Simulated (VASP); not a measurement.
# C in VASP: relaxation of the atoms with PBE+D3(BJ)

Aim: the relaxation of the atoms of C with PBE+D3(BJ).

All numbers are computed with VASP 6.6.1; they aren't measurements. Logs are shortened: lines on timing, memory, paths and dates and some standing lists are left out, and cuts for length are marked.

## 1. The cell of the first run

The cell holds a slab with vacuum, 10 atoms: a = 2.465 Å, b = 2.465 Å, c = 28.477 Å, α = 90.00°, β = 90.00°, γ = 120.00°.

## 2. Relaxation of the atoms, PBE+D3(BJ)

The input, INCAR:

```
SYSTEM = C
ALGO = Normal ; DIPOL = 0.5 0.5 0.500
EDIFF = 1E-7 ; EDIFFG = -0.02
ENCUT = 520 ; GGA = PE
IBRION = 2 ; IDIPOL = 3
ISIF = 2 ; ISMEAR = 0
IVDW = 12 ; LASPH = .TRUE.
LCHARG = .FALSE. ; LDIPOL = .TRUE.
LREAL = .FALSE. ; LWAVE = .FALSE.
NELM = 60 ; NSW = 80
PREC = Accurate ; SIGMA = 0.1
```

The input, KPOINTS:

```
k-points
0
G
  15 15 1
  0 0 0
```

The input, POSCAR:

```
C
1.0
    2.4649796689      0.0000000000      0.0000000000
   -1.2324898345      2.1347350131      0.0000000000
    0.0000000000      0.0000000000     28.4768665492
C
10
Direct
    0.0000000000      0.0000000000      0.2633716818
    0.6666666667      0.3333333333      0.2633716735
    0.0000000000      0.0000000000      0.3816858430
    0.3333333333      0.6666666667      0.3816858347
    0.0000000000      0.0000000000      0.5000000041
    0.6666666667      0.3333333333      0.4999999959
    0.0000000000      0.0000000000      0.6183141653
    0.3333333333      0.6666666667      0.6183141570
    0.0000000000      0.0000000000      0.7366283265
    0.6666666667      0.3333333333      0.7366283182
```

Potentials or basis: VASP PAW PBE potentials, release 64 (C).

Launch:

```
> cat potpaw_PBE.64/C/POTCAR > POTCAR
> mpirun -np 1 vasp_std > vasp.out
```

OUTCAR:

```text
SYSTEM = C
   EDIFF = 1E-7
   EDIFFG = -0.02
   ENCUT = 520
   GGA = PE
   IBRION = 2
   ISIF = 2
   ISMEAR = 0
   IVDW = 12
   LASPH = .TRUE.
   LREAL = .FALSE.
   NELM = 60
   NSW = 80
   PREC = Accurate
 IVDW          = 12

 ion  position               nearest neighbor table
   1  0.000  0.000  0.263-   2 1.42   2 1.42   2 1.42
   2  0.667  0.333  0.263-   1 1.42   1 1.42   1 1.42
   3  0.000  0.000  0.382-   4 1.42   4 1.42   4 1.42
   4  0.333  0.667  0.382-   3 1.42   3 1.42   3 1.42
   5  0.000  0.000  0.500-   6 1.42   6 1.42   6 1.42
   6  0.667  0.333  0.500-   5 1.42   5 1.42   5 1.42
   7  0.000  0.000  0.618-   8 1.42   8 1.42   8 1.42
   8  0.333  0.667  0.618-   7 1.42   7 1.42   7 1.42
   9  0.000  0.000  0.737-  10 1.42  10 1.42  10 1.42
  10  0.667  0.333  0.737-   9 1.42   9 1.42   9 1.42

  LATTYP: Found a hexagonal cell.
 ALAT       =     2.4649796689
 C/A-ratio  =    11.5525766433

  Lattice vectors:

 A1 = (   2.4649796689,   0.0000000000,   0.0000000000)
 A2 = (  -1.2324898345,   2.1347350131,   0.0000000000)
 A3 = (   0.0000000000,   0.0000000000,  28.4768665492)

Analysis of symmetry for initial positions (statically):
=====================================================================
 Subroutine PRICEL returns:
 Original cell was already a primitive cell.

 Routine SETGRP: Setting up the symmetry group for a
 hexagonal supercell.

 Subroutine GETGRP returns: Found 12 space group operations
 (whereof 12 operations were pure point group operations)
 out of a pool of 24 trial point group operations.

The static configuration has the point symmetry D_3h.

Analysis of symmetry for dynamics (positions and initial velocities):
=====================================================================
 Subroutine PRICEL returns:
 Original cell was already a primitive cell.

 Routine SETGRP: Setting up the symmetry group for a
 hexagonal supercell.

 Subroutine GETGRP returns: Found 12 space group operations
 (whereof 12 operations were pure point group operations)
 out of a pool of 24 trial point group operations.

The dynamic configuration has the point symmetry D_3h.

 Subroutine INISYM returns: Found 12 space group operations
 (whereof 12 operations are pure point group operations),
 and found     1 'primitive' translations

----------------------------------------------------------------------------------------

                                     Primitive cell

  volume of cell :     149.8475

  direct lattice vectors                    reciprocal lattice vectors
[... 124 lines left out ...]
  volume/ion in A,a.u.               =      14.98       101.12
  Fermi-wavevector in a.u.,A,eV,Ry     =   1.054092  1.991944 15.117555  1.111109
  Thomas-Fermi vector in A             =   2.189238
   LORBIT       =      0    0 simple, 1 ext, 2 COOP (PROOUT), +10 PAW based schemes
   GGA     = PE    functional components
   LHFCALC =     F    Hartree Fock is set to
   AEXX    =    0.0000 exact exchange contribution
   IVDW    =    12    specifies the selected vdW correction
   LEPSILON=     F    determine dielectric tensor
   LRPA    =     F    only Hartree local field effects (RPA)
 conjugate gradient relaxation of ions
 non-spin polarized calculation
 Gauss-broadening in eV      SIGMA  =   0.10
  energy-cutoff  :      520.00
  volume of cell :      149.85
 maximum number of plane-waves:      4088
   NGX =  9   NGY =  9   NGZ =105

 dipolmoment           0.000000      0.000000      0.000000 electrons x Angstroem

 number of electron      39.9999985 magnetization

 dipolmoment           0.000000      0.000000     -0.000000 electrons x Angstroem

 Free energy of the ion-electron system (eV)
  ---------------------------------------------------
  ext. energy  EPLUGINS =         0.00000000
  ---------------------------------------------------
  free energy    TOTEN  =       -92.14348195 eV

  energy without entropy =      -92.14049583  energy(sigma->0) =      -92.14198889

 E-fermi :   0.9996     XC(G=0):  -6.3814

 val. band max:        0.9895922085   @ k =   0.3333   0.3333   0.0000
 cond. band min:       1.0002920055   @ k =   0.3333   0.3333   0.0000
 fundamental gap:      0.0106997970
 Fermi energy:         0.9996212226

 k-point     1 :       0.0000    0.0000    0.0000
  band No.  band energies     occupation
      1     -18.6301      2.00000
      2     -18.5824      2.00000
      3     -18.5110      2.00000
      4     -18.4369      2.00000
      5     -18.3784      2.00000
      6      -7.3855      2.00000
[... 685 lines left out ...]
     25       2.4519      0.00000
     26      11.5557      0.00000

 [... further k-points ...]

------------------------ aborting loop because EDIFF is reached ----------------------------------------

 vacuum level on the upper side and lower side of the slab       (xc-potential included)        -0.079        -0.079

 Edisp (eV)   -1.40827

 E8    (eV) :    -0.4073

  FORCE on cell =-STRESS in cart. coord.  units (eV):
  Direction    XX          YY          ZZ          XY          YZ          ZX
  --------------------------------------------------------------------------------------
  -------------------------------------------------------------------------------------
  Total       0.43158     0.43158    -0.01280    -0.00000     0.00000     0.00000
  in kB       4.61447     4.61447    -0.13691    -0.00000     0.00000     0.00000
  external pressure =        3.03 kB  Pullay stress =        0.00 kB

 VOLUME and BASIS-vectors are now :
 -----------------------------------------------------------------------------
  energy-cutoff  :      520.00
  volume of cell :      149.85
      direct lattice vectors                 reciprocal lattice vectors
     2.464979669  0.000000000  0.000000000     0.405682859  0.234221108  0.000000000
    -1.232489834  2.134735013  0.000000000     0.000000000  0.468442216  0.000000000
     0.000000000  0.000000000 28.476866549     0.000000000  0.000000000  0.035116223

 POSITION                                       TOTAL-FORCE (eV/Angst)
 -----------------------------------------------------------------------------------
      0.00000      0.00000      7.50000         0.000000      0.000000      0.006077
      1.23249      0.71158      7.50000         0.000000      0.000000     -0.011314
      0.00000      0.00000     10.86922        -0.000000      0.000000      0.000408
     -0.00000      1.42316     10.86922         0.000000     -0.000000      0.002976
      0.00000      0.00000     14.23843        -0.000000      0.000000      0.000000
      1.23249      0.71158     14.23843        -0.000000     -0.000000      0.000000
      0.00000      0.00000     17.60765        -0.000000      0.000000     -0.000408
     -0.00000      1.42316     17.60765         0.000000     -0.000000     -0.002976
      0.00000      0.00000     20.97687         0.000000      0.000000     -0.006077
      1.23249      0.71158     20.97687         0.000000     -0.000000      0.011314
 -----------------------------------------------------------------------------------
    total drift:                               -0.000000      0.000000      0.000000

  FREE ENERGIE OF THE ION-ELECTRON SYSTEM (eV)
  ---------------------------------------------------
  free  energy   TOTEN  =       -93.5517502026 eV

  energy  without entropy=      -93.5487640777  energy(sigma->0) =      -93.55025714

 reached required accuracy - stopping structural energy minimisation

 vacuum level on the upper side and lower side of the slab         5.228         5.228
```

Run time: 92 s. Hardware: 1 thread of AMD EPYC 9R45 (Zen 5), shared host; peak memory 0.25 GiB.

What came out:

| Item | Value |
| --- | --- |
| Free energy | -93.5518 eV |
| Largest force after relaxing | 0.011 eV/Å |
| Band gap on the k mesh | zero (filled and empty bands touch) |
| Dispersion energy per atom | -0.141 eV |

Forces in eV/Å, atoms in the order of the input:
```
C    0.000  0.000  0.006
C    0.000  0.000 -0.011
C    0.000  0.000  0.000
C    0.000  0.000  0.003
C    0.000  0.000  0.000
C    0.000  0.000  0.000
C    0.000  0.000  0.000
C    0.000  0.000 -0.003
C    0.000  0.000 -0.006
C    0.000  0.000  0.011
```

Final structure:
```yaml
crystal:
  lattice:
    - [2.46498, 0.00000, 0.00000]
    - [-1.23249, 2.13474, 0.00000]
    - [0.00000, 0.00000, 28.47687]
  atoms:
    - { symbol: C, position: [0.00000, 0.00000, 0.26337] }
    - { symbol: C, position: [0.66667, 0.33333, 0.26337] }
    - { symbol: C, position: [0.00000, 0.00000, 0.38169] }
    - { symbol: C, position: [0.33333, 0.66667, 0.38169] }
    - { symbol: C, position: [0.00000, 0.00000, 0.50000] }
    - { symbol: C, position: [0.66667, 0.33333, 0.50000] }
    - { symbol: C, position: [0.00000, 0.00000, 0.61831] }
    - { symbol: C, position: [0.33333, 0.66667, 0.61831] }
    - { symbol: C, position: [0.00000, 0.00000, 0.73663] }
    - { symbol: C, position: [0.66667, 0.33333, 0.73663] }
```

Levels at points of the mesh, in eV from the Fermi level:
| k point | band 18 | band 19 | band 20 | band 21 | band 22 | band 23 |
| --- | --- | --- | --- | --- | --- | --- |
| (0.00, 0.00, 0.00) | -3.01 | -3.00 | -3.00 | 3.54 | 3.63 | 4.57 |

Caveat: the relaxation stopped at its first step, so nothing moved.
